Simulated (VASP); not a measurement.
# SiC with PBE: from relaxation to properties, part 6 of 6

What structure does SiC take at this level, and what are its properties? The start is a cell from a database of measured crystal structures.

VASP 6.6.1; PBE; plane waves and PAW (Si, C).

So far, gap on the k-mesh (eV): step 2 (full relaxation (PBE)) 1.78; step 6 (total and projected DOS (PBE)) 1.78; step 8 (volume scan with PBE, volume scale 0.94) 1.75; step 9 (volume scan with PBE, volume scale 0.96) 1.76.

## (13) Volume scan with PBE, volume scale 1.04

File INCAR:

```
SYSTEM = SiC
PREC = Accurate
ENCUT = 520
EDIFF = 1E-06
NELM = 100
ISMEAR = 0
SIGMA = 0.05
LREAL = .FALSE.
ALGO = Normal
GGA = PE
NBANDS = 48
LORBIT = 11
LWAVE = .FALSE.
LCHARG = .FALSE.
KPAR = 8
ISIF = 2
```

File POSCAR:

```
SiC
1.0
    3.1359191731      0.0000000000      0.0000000000
   -1.5679595865      2.7157856681      0.0000000000
    0.0000000000      0.0000000000     20.5088387993
Si C
8 8
Direct
    0.3333333333      0.6666666667      0.2501058413
    0.6666666667      0.3333333333      0.7501058413
    0.3333333333      0.6666666667      0.6250128476
    0.6666666667      0.3333333333      0.1250128476
    0.0000000000      0.0000000000      0.0000970167
    0.0000000000      0.0000000000      0.5000970167
    0.3333333333      0.6666666667      0.8751755169
    0.6666666667      0.3333333333      0.3751755169
    0.3333333333      0.6666666667      0.9688982207
    0.6666666667      0.3333333333      0.4688982207
    0.0000000000      0.0000000000      0.0938727303
    0.0000000000      0.0000000000      0.5938727303
    0.3333333333      0.6666666667      0.3441112040
    0.6666666667      0.3333333333      0.8441112040
    0.3333333333      0.6666666667      0.7187266224
    0.6666666667      0.3333333333      0.2187266224
```

File KPOINTS:

```
Automatic mesh
0
Gamma
8 8 2
0 0 0
```

The projector-augmented-wave data sets are Si and C (PBE family, release 64).

Started as:

```sh
> mpirun -np 8 vasp_std
```

Output:

```text
[... set-up lines as in an earlier step ...]
 entering main loop
       N       E                     dE             d eps       ncg     rms          rms(c)
DAV:   1     0.168000552030E+03    0.16800E+03   -0.28687E+04  1920   0.119E+03
DAV:   2    -0.116747015205E+03   -0.28475E+03   -0.26714E+03  2496   0.211E+02
DAV:   3    -0.133715480306E+03   -0.16968E+02   -0.16831E+02  2472   0.485E+01
DAV:   4    -0.134006372181E+03   -0.29089E+00   -0.29006E+00  2440   0.718E+00
[...]
DAV:  12    -0.120326475140E+03   -0.34707E-05   -0.20066E-05  2392   0.187E-02    0.103E-02
DAV:  13    -0.120326477369E+03   -0.22286E-05   -0.17253E-06  1704   0.563E-03    0.163E-03
DAV:  14    -0.120326478075E+03   -0.70566E-06   -0.31599E-07  1432   0.220E-03
   1 F= -.12032648E+03 E0= -.12032648E+03  d E =-.582528E-12
```

Elapsed: 26 s, on 8 MPI ranks of AMD EPYC 9R14 (Zen 4), shared host; peak memory 2.8 GiB.

OUTCAR, selected parts (step 13):

```text
  Total       -8.4232199     -8.4232199     -8.3837281     -0.0000000      0.0000000      0.0000000
  in kB      -77.2657989    -77.2657989    -76.9035421     -0.0000000      0.0000000      0.0000000
  external PRESSURE =     -77.1450466 kB  Pullay stress =       0.0000000 kB

 POSITION                                       TOTAL-FORCE (eV/Angst)
 -----------------------------------------------------------------------------------
     -0.00000      1.81052      5.12938        -0.000000      0.000000     -0.012718
      1.56796      0.90526     15.38380         0.000000     -0.000000     -0.012718
     -0.00000      1.81052     12.81829        -0.000000      0.000000     -0.004789
      1.56796      0.90526      2.56387        -0.000000      0.000000     -0.004789
      0.00000      0.00000      0.00199         0.000000     -0.000000     -0.004577
      0.00000      0.00000     10.25641        -0.000000      0.000000     -0.004577
     -0.00000      1.81052     17.94883         0.000000     -0.000000      0.002355
      1.56796      0.90526      7.69441        -0.000000      0.000000      0.002355
     -0.00000      1.81052     19.87098        -0.000000      0.000000      0.009624
      1.56796      0.90526      9.61656        -0.000000     -0.000000      0.009624
      0.00000      0.00000      1.92522        -0.000000     -0.000000     -0.002699
      0.00000      0.00000     12.17964         0.000000      0.000000     -0.002699
     -0.00000      1.81052      7.05732         0.000000      0.000000      0.006089
      1.56796      0.90526     17.31174        -0.000000      0.000000      0.006089
     -0.00000      1.81052     14.74025        -0.000000     -0.000000      0.006715
      1.56796      0.90526      4.48583         0.000000      0.000000      0.006715
 -----------------------------------------------------------------------------------
    total drift:                                0.000000      0.000000     -0.001421

  FREE ENERGIE OF THE ION-ELECTRON SYSTEM (eV)
  ---------------------------------------------------
  free  energy   TOTEN  =      -120.3264780746 eV

  energy  without entropy=     -120.3264780746  energy(sigma->0) =     -120.32647807

[... 1 part as in an earlier step ...]

[... 2 further parts left out ...]
[key lines of the parts left out:]
E-fermi :   7.7765
```

The pressure falls from -4.04 to -7.71 GPa.

The run ends at a pressure of -7.71 GPa, with forces up to 0.013 eV/Å.

## (14) Volume scan with PBE, volume scale 1.06

A prediction first. A parabola through the 6 pressures of evenly scaled cells so far, P = 0.00 -213.3 t +430 t² GPa with t = ln(V/V₁) and V₁ the volume at scale 1, gives -10.97 GPa at t = +0.0583.

INCAR is that of step 13.

Edit POSCAR of step 13 so:

```diff
@@ -2,5 +2,5 @@
 1.0
-    3.1359191731      0.0000000000      0.0000000000
-   -1.5679595865      2.7157856681      0.0000000000
-    0.0000000000      0.0000000000     20.5088387993
+    3.1558937191      0.0000000000      0.0000000000
+   -1.5779468595      2.7330841324      0.0000000000
+    0.0000000000      0.0000000000     20.6394718678
 Si C
```

KPOINTS is that of step 13.

Started as:

```sh
> mpirun -np 8 vasp_std
```

Output:

```text
[... set-up lines as in an earlier step ...]
 entering main loop
       N       E                     dE             d eps       ncg     rms          rms(c)
DAV:   1     0.167941500219E+03    0.16794E+03   -0.28594E+04  1920   0.119E+03
DAV:   2    -0.115569206599E+03   -0.28351E+03   -0.26627E+03  2472   0.209E+02
DAV:   3    -0.133106715611E+03   -0.17538E+02   -0.17391E+02  2464   0.488E+01
DAV:   4    -0.133421324012E+03   -0.31461E+00   -0.31374E+00  2424   0.737E+00
[...]
DAV:  12    -0.120130228540E+03   -0.37001E-05   -0.21555E-05  2408   0.195E-02    0.102E-02
DAV:  13    -0.120130230791E+03   -0.22505E-05   -0.15868E-06  1696   0.539E-03    0.143E-03
DAV:  14    -0.120130231605E+03   -0.81475E-06   -0.36205E-07  1456   0.223E-03
   1 F= -.12013023E+03 E0= -.12013023E+03  d E =-.394697E-17
```

The job ended after 27 s (8 MPI ranks; peak memory 2.8 GiB).

OUTCAR, selected parts (step 14):

```text
  Total      -12.2858388    -12.2858388    -12.2222011     -0.0000000      0.0000000     -0.0000000
  in kB     -110.5710533   -110.5710533   -109.9983217     -0.0000000      0.0000000     -0.0000000
  external PRESSURE =    -110.3801428 kB  Pullay stress =       0.0000000 kB

 POSITION                                       TOTAL-FORCE (eV/Angst)
 -----------------------------------------------------------------------------------
     -0.00000      1.82206      5.16205         0.000000     -0.000000     -0.017111
      1.57795      0.91103     15.48179        -0.000000      0.000000     -0.017111
     -0.00000      1.82206     12.89994         0.000000      0.000000     -0.003371
      1.57795      0.91103      2.58020         0.000000     -0.000000     -0.003371
      0.00000      0.00000      0.00200        -0.000000     -0.000000     -0.005258
      0.00000      0.00000     10.32174         0.000000      0.000000     -0.005258
     -0.00000      1.82206     18.06316        -0.000000      0.000000      0.003420
      1.57795      0.91103      7.74342         0.000000     -0.000000      0.003420
     -0.00000      1.82206     19.99755         0.000000     -0.000000      0.009491
      1.57795      0.91103      9.67781        -0.000000      0.000000      0.009491
      0.00000      0.00000      1.93748         0.000000     -0.000000     -0.002550
      0.00000      0.00000     12.25722        -0.000000      0.000000     -0.002550
     -0.00000      1.82206      7.10227         0.000000     -0.000000      0.008986
      1.57795      0.91103     17.42201        -0.000000      0.000000      0.008986
     -0.00000      1.82206     14.83414         0.000000      0.000000      0.006393
      1.57795      0.91103      4.51440         0.000000      0.000000      0.006393
 -----------------------------------------------------------------------------------
    total drift:                                0.000000      0.000001     -0.000920

  FREE ENERGIE OF THE ION-ELECTRON SYSTEM (eV)
  ---------------------------------------------------
  free  energy   TOTEN  =      -120.1302316055 eV

  energy  without entropy=     -120.1302316055  energy(sigma->0) =     -120.13023161

[... 1 part as in an earlier step ...]

[... 2 further parts left out ...]
[key lines of the parts left out:]
E-fermi :   7.6297
```

The pressure falls from -7.71 to -11.04 GPa. The parabola predicted -10.97 GPa, +0.07 GPa off.

## (15) Comparing the runs

Times are for 8 MPI ranks of AMD EPYC 9R14 (Zen 4), shared host. Results by setting:

| no. | volume scale | energy above the lowest point (meV/atom) | pressure (GPa) | gap on the k-mesh (eV) | time | memory (GiB) |
| --- | --- | --- | --- | --- | --- | --- |
| 1 | 0.94 | 27.96 | 14.85 | 1.746 | 25 s | 2.8 |
| 2 | 0.96 | 12.06 | 9.409 | 1.757 | 25 s | 2.8 |
| 3 | 0.98 | 2.95 | 4.476 | 1.766 | 25 s | 2.8 |
| 4 | 1 | 0 | 0.005872 | 1.775 | 26 s | 2.8 |
| 5 | 1.02 | 2.63 | -4.045 | 1.783 | 26 s | 2.8 |
| 6 | 1.04 | 10.31 | -7.715 | 1.790 | 26 s | 2.8 |
| 7 | 1.06 | 22.58 | -11.04 | 1.797 | 27 s | 2.8 |

## (16) Fit for PBE

This step: Birch-Murnaghan fit, PBE; plane waves and PAW (VASP 6.6.1).

Derived from the runs above.

This step gave:

* pressure derivative of the bulk modulus: 3.919
* r.m.s. error of the fit: 1.11e-6 eV/atom
* minimum inside the sampled range: yes
* bulk modulus: 212.4 GPa
* equilibrium volume of the fit: 10.50 Å³/atom

The energy above the fitted minimum by volume:

| volume (Å³/atom) | energy above the fitted minimum (eV/atom) |
| --- | --- |
| 9.867 | 0.0280 |
| 10.077 | 0.0121 |
| 10.287 | 0.00295 |
| 10.497 | -5.4e-7 |
| 10.707 | 0.00263 |
| 10.916 | 0.0103 |
| 11.126 | 0.0226 |

The fitted volume lies +0.03 % from the relaxed one.

## (17) Bands along the symmetry lines (PBE), changed input

This step: PBE; plane waves and PAW (Si, C) (VASP 6.6.1).

The mesh alone shows little of the dispersion and can miss band extrema, so KPOINTS_OPT adds a path through the symmetry points after the self-consistent cycle. Some settings are moved from the usual, to see what they do.

File INCAR:

```
SYSTEM = SiC
PREC = Accurate
ENCUT = 520
EDIFF = 1E-06
NELM = 100
ISMEAR = 0
SIGMA = 0.05
LREAL = On
ALGO = Normal
GGA = PE
NBANDS = 68
LORBIT = 11
LWAVE = .FALSE.
LCHARG = .FALSE.
KPAR = 8
NELECT = 64.1
```

Edit POSCAR of step 14 so:

```diff
@@ -2,5 +2,5 @@
 1.0
-    3.1558937191      0.0000000000      0.0000000000
-   -1.5779468595      2.7330841324      0.0000000000
-    0.0000000000      0.0000000000     20.6394718678
+    3.0951883398      0.0000000000      0.0000000000
+   -1.5475941699      2.6805117318      0.0000000000
+    0.0000000000      0.0000000000     20.2424600926
 Si C
```

KPOINTS is that of step 14.

File KPOINTS_OPT:

```
Line mode
12
Line-mode
Reciprocal
  0.00000000   0.00000000   0.00000000 GAMMA
  0.50000000   0.00000000   0.00000000 M

  0.50000000   0.00000000   0.00000000 M
  0.33333333   0.33333333   0.00000000 K

  0.33333333   0.33333333   0.00000000 K
  0.00000000   0.00000000   0.00000000 GAMMA

  0.00000000   0.00000000   0.00000000 GAMMA
  0.00000000   0.00000000   0.50000000 A

  0.00000000   0.00000000   0.50000000 A
  0.50000000   0.00000000   0.50000000 L

  0.50000000   0.00000000   0.50000000 L
  0.33333333   0.33333333   0.50000000 H

  0.33333333   0.33333333   0.50000000 H
  0.00000000   0.00000000   0.50000000 A

  0.50000000   0.00000000   0.50000000 L
  0.50000000   0.00000000   0.00000000 M

  0.33333333   0.33333333   0.00000000 K
  0.33333333   0.33333333   0.50000000 H
```

Started as:

```sh
> mpirun -np 8 vasp_std
```

Output:

```text
[... set-up lines as in an earlier step ...]
 entering main loop
       N       E                     dE             d eps       ncg     rms          rms(c)
DAV:   1     0.132161793033E+03    0.13216E+03   -0.27515E+04  2720   0.845E+02
DAV:   2    -0.119859408174E+03   -0.25202E+03   -0.23501E+03  3328   0.172E+02
DAV:   3    -0.133842389819E+03   -0.13983E+02   -0.13807E+02  3488   0.347E+01
DAV:   4    -0.133982865559E+03   -0.14048E+00   -0.14029E+00  3368   0.404E+00
DAV:   5    -0.133984217920E+03   -0.13524E-02   -0.13519E-02  3400   0.393E-01BRMIX: very serious problems
 the old and the new charge density differ
 old charge density:    64.00000 new   64.10000
BRMIX: very serious problems
 the old and the new charge density differ
 old charge density:    64.00000 new   64.10000
BRMIX: very serious problems
 the old and the new charge density differ
 old charge density:    64.00000 new   64.10000
BRMIX: very serious problems
 the old and the new charge density differ
 old charge density:    64.00000 new   64.10000
BRMIX: very serious problems
 the old and the new charge density differ
 old charge density:    64.00000 new   64.10000
BRMIX: very serious problems
 the old and the new charge density differ
 old charge density:    64.00000 new   64.10000
BRMIX: very serious problems
 the old and the new charge density differ
 old charge density:    64.00000 new   64.10000
BRMIX: very serious problems
 the old and the new charge density differ
 old charge density:    64.00000 new   64.10000
    0.246E+01
DAV:   6    -0.119697300692E+03    0.14287E+02   -0.21933E+01  3228   0.147E+01    0.112E+01
DAV:   7    -0.119521421219E+03    0.17588E+00   -0.48921E+00  3400   0.623E+00    0.478E+00
DAV:   8    -0.119449822511E+03    0.71599E-01   -0.20122E-01  3232   0.136E+00    0.176E+00
DAV:   9    -0.119440216453E+03    0.96061E-02   -0.36583E-02  3232   0.668E-01    0.220E-01
DAV:  10    -0.119441306284E+03   -0.10898E-02   -0.37208E-03  3428   0.169E-01    0.116E-01
DAV:  11    -0.119441579773E+03   -0.27349E-03   -0.41241E-04  3048   0.715E-02    0.392E-02
DAV:  12    -0.119441578176E+03    0.15968E-05   -0.29891E-05  3180   0.172E-02    0.166E-02
DAV:  13    -0.119441580820E+03   -0.26438E-05   -0.34743E-06  3248   0.592E-03    0.401E-03
DAV:  14    -0.119441580833E+03   -0.13209E-07   -0.91647E-07  1916   0.282E-03
   1 F= -.11944158E+03 E0= -.11944085E+03  d E =-.145825E-02
 Start KPOINTS_OPT (optional k-point list driver)
k-point batch [1-20\108]
       N       E                     dE             ncg
DAV:   1     0.776484349795E+04   -0.25821E+05     2720
DAV:   2     0.307665376350E+04   -0.46882E+04     3292
DAV:   3     0.282246257314E+04   -0.25419E+03     3400
DAV:   4     0.281999234808E+04   -0.24702E+01     3384
DAV:   5     0.281996748273E+04   -0.24865E-01     3360
DAV:   6     0.281996713051E+04   -0.35222E-03     3448
DAV:   7     0.281996712479E+04   -0.57249E-05     3088
DAV:   8     0.281996712459E+04   -0.20056E-06     2672
[...]
k-point batch [101-108\108]
       N       E                     dE             ncg
DAV:   1     0.337670085823E+05   -0.19323E+05     1088
DAV:   2     0.320879835678E+05   -0.16790E+04     1288
DAV:   3     0.320111095713E+05   -0.76874E+02     1480
DAV:   4     0.320103979324E+05   -0.71164E+00     1440
DAV:   5     0.320103913552E+05   -0.65772E-02     1400
DAV:   6     0.320103912757E+05   -0.79467E-04     1472
DAV:   7     0.320103912747E+05   -0.98736E-06     1168
```

Wall time 2.5 min (8 MPI ranks); peak memory 3.9 GiB.

Parts of OUTCAR (step 17):

```text
NELECT = 64.1

 ion  position               nearest neighbor table
   1  0.333  0.667  0.250-  16 1.90  16 1.90  16 1.90  13 1.90   8 3.10   8 3.10   8 3.10   4 3.10
                             4 3.10   4 3.10
   2  0.667  0.333  0.750-  15 1.90  15 1.90  15 1.90  14 1.90   7 3.10   7 3.10   7 3.10   3 3.10
                             3 3.10   3 3.10
   3  0.333  0.667  0.625-  12 1.89  12 1.89  12 1.89  15 1.90   6 3.10   6 3.10   6 3.10   2 3.10
                             2 3.10   2 3.10
   4  0.667  0.333  0.125-  11 1.89  11 1.89  11 1.89  16 1.90   5 3.10   5 3.10   5 3.10   1 3.10
                             1 3.10   1 3.10
   5  0.000  0.000  0.000-   9 1.90   9 1.90   9 1.90  11 1.90   4 3.10   4 3.10   4 3.10   7 3.10
                             7 3.10   7 3.10
   6  0.000  0.000  0.500-  10 1.90  10 1.90  10 1.90  12 1.90   3 3.10   3 3.10   3 3.10   8 3.10
                             8 3.10   8 3.10
   7  0.333  0.667  0.875-  14 1.89  14 1.89  14 1.89   9 1.90   5 3.10   5 3.10   5 3.10   2 3.10
                             2 3.10   2 3.10
   8  0.667  0.333  0.375-  13 1.89  13 1.89  13 1.89  10 1.90   6 3.10   6 3.10   6 3.10   1 3.10
                             1 3.10   1 3.10
   9  0.333  0.667  0.969-   5 1.90   5 1.90   5 1.90   7 1.90
  10  0.667  0.333  0.469-   6 1.90   6 1.90   6 1.90   8 1.90
  11  0.000  0.000  0.094-   4 1.89   4 1.89   4 1.89   5 1.90
  12  0.000  0.000  0.594-   3 1.89   3 1.89   3 1.89   6 1.90
  13  0.333  0.667  0.344-   8 1.89   8 1.89   8 1.89   1 1.90
  14  0.667  0.333  0.844-   7 1.89   7 1.89   7 1.89   2 1.90
  15  0.333  0.667  0.719-   2 1.90   2 1.90   2 1.90   3 1.90
  16  0.667  0.333  0.219-   1 1.90   1 1.90   1 1.90   4 1.90

 E-fermi :   9.8754

 k-point     1 :       0.0000    0.0000    0.0000
  band No.  band energies     occupation
    ...
     28       7.7863      2.00000
     29       7.7863      2.00000
     30       7.9450      2.00000
     31       7.9733      2.00000
     32       7.9733      2.00000
     33      13.0517      0.00000
     34      13.1117      0.00000
     35      13.4616      0.00000
     36      13.7210      0.00000
     37      13.9149      0.00000
    ...

  Total        1.1998450      1.1998450      1.0838421      0.0000000      0.0000000      0.0000000
  in kB       11.4463666     11.4463666     10.3397140      0.0000000      0.0000000      0.0000000
  external PRESSURE =      11.0774824 kB  Pullay stress =       0.0000000 kB

 POSITION                                       TOTAL-FORCE (eV/Angst)
 -----------------------------------------------------------------------------------
     -0.00000      1.78701      5.06276         0.000000     -0.000000     -0.030756
      1.54759      0.89350     15.18399        -0.000000      0.000000     -0.030756
     -0.00000      1.78701     12.65180         0.000000      0.000000     -0.050019
      1.54759      0.89350      2.53057         0.000000     -0.000000     -0.050019
      0.00000      0.00000      0.00196        -0.000000      0.000000      0.028605
      0.00000      0.00000     10.12319         0.000000      0.000000      0.028605
     -0.00000      1.78701     17.71571         0.000000      0.000000      0.061385
      1.54759      0.89350      7.59448        -0.000000      0.000000      0.061385
     -0.00000      1.78701     19.61288        -0.000000      0.000000     -0.026916
      1.54759      0.89350      9.49165         0.000000     -0.000000     -0.026916
      0.00000      0.00000      1.90021         0.000000     -0.000000     -0.004044
      0.00000      0.00000     12.02145         0.000000      0.000000     -0.004044
     -0.00000      1.78701      6.96566         0.000000      0.000000     -0.013187
      1.54759      0.89350     17.08689         0.000000      0.000000     -0.013187
     -0.00000      1.78701     14.54879        -0.000000     -0.000000      0.034933
      1.54759      0.89350      4.42756         0.000000      0.000000      0.034933
 -----------------------------------------------------------------------------------
    total drift:                               -0.000000     -0.000000     -0.003375

  FREE ENERGIE OF THE ION-ELECTRON SYSTEM (eV)
  ---------------------------------------------------
  free  energy   TOTEN  =      -119.4415808332 eV

  energy  without entropy=     -119.4401225879  energy(sigma->0) =     -119.44085171

[... 8 parts as in an earlier step ...]

[... 8 further parts left out ...]
```

The run converged; its settings lie outside those of the reference runs, so its numbers are set aside.

Settings moved from the usual: LREAL = On and NELECT = 64.1.

NELECT differs from the neutral count, so the cell is charged against a uniform background: another system, not a numerical setting.

## (18) Results

```json
{
 "relaxed volume": "10.50 Å³/atom",
 "relaxed conventional cell a, b, c": "3.095, 3.095, 20.242 Å; angles 90.0, 90.0, 120.0°",
 "space group after relaxing, within 0.02 Å": "P6_3mc (No. 186)",
 "band gap": "1.78 eV, indirect (least direct gap of that run 2.86 eV)",
 "gap among the points of the DOS mesh alone, an upper bound": "1.78 eV",
 "largest field gradient Vzz": "2.11 V/Å² on C13",
 "bulk modulus from the fit": "212 GPa",
 "volume from the fit": "10.5 Å³/atom"
}
```

In words: With PBE, SiC relaxes to 10.50 Å³/atom in space group P6_3mc (held by the symmetry of the run), has an indirect gap of 1.78 eV and has a bulk modulus of 212 GPa. Against the listed cell the volume lies +1.5 % (a +0.5 %, c +0.5 %). Band structure (PBE): On this path the gap is indirect, 1.77 eV, with the valence top at Γ and the conduction bottom at M. The least direct gap is 2.86 eV. Semilocal functionals usually underestimate gaps. No search among competing phases was made, and a listed structure need not be the one stable at ambient conditions. All values are for a static lattice at zero temperature.

[Lines on the potential files, build, host, timing and source positions are cut from VASP's logs without a mark.]

[Logs are printed without paths, hosts, clocks, repeated set-up lines and the standing remarks that a program may print on its own settings, such as how far it seeks lower states.]

[Hosts, paths, dates, database ids (printed as entryN), source tags and the programs' standing remarks are cut or masked in the printed files.]

[A measured line is paired with the nearest computed mode of its activity, which favours agreement.]

[In band tables of VASP the shares of atoms and orbitals are scaled to a sum of 1 inside the atoms' spheres.]
